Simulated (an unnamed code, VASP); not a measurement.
**Two plane-wave programs on FeB2**

```
Fe B
1.0
     3.03308    0.00000    0.00000
    -1.51654    2.62672    0.00000
     0.00000    0.00000    2.72239
Fe B
1 2
Cartesian
  0.0000 0.0000 0.0000
  0.0000 1.7511 1.3612
  1.5165 0.8756 1.3612
```

Alike in both runs: functional PBE; k mesh 6 × 6 × 6; occupations gaussian, width 0.1 eV; collinear spin.

The unnamed code relaxed the structure, and its values are those at the end. VASP's run is a single point on that final structure, the one shown.

|  | VASP | unnamed code |
| --- | --- | --- |
| version | VASP 6.6.1 | unnamed code |
| potentials or method | VASP PAW PBE potentials, release 64 (Fe, B) | scalar-relativistic, plane waves, PAW |
| plane-wave cutoff (eV) | 520 | 420 |
| valence electrons in the cell | 14 | 22 |

|  | VASP | unnamed code | unnamed code less VASP |
| --- | --- | --- | --- |
| gap on the k mesh at the Fermi level (eV) | none | none | - |
| pressure (GPa) | 0.6 | 0.0 | -0.60 |
| net moment per atom (μB) | 0.20 | 0.20 | +0.001 |
| size of the moment on the site where the two differ most (μB) | 0.58 | 0.57 | -0.012 |

Site moments also hang on the region over which each program counts them. A gap of «none» marks a metal or a gap that the smearing closes. The two sets of potentials don't hold the same shells in valence. The unnamed code warned: «structure_snapped_to_symmetry».

Caveats: the k mesh is coarse (spacing up to 0.40 Å⁻¹), so the values aren't converged; a cell with one magnetic atom can't hold antiferromagnetic order, which such compounds often take.

Cost of the runs:

- unnamed code: 49 s of wall time on 1 thread of an Intel Xeon at 2.7 GHz, started by `dft run input.yaml --threads 1 --pin off --max-ram 2560MiB --backend cpu --events-out ev --progress --plain --runs-dir out`.

Each run was timed once on a shared host, so it is rough. The unnamed code's time covers its whole relaxation, of 13 steps. The unnamed code was a development build. These times show the scale of the cost.
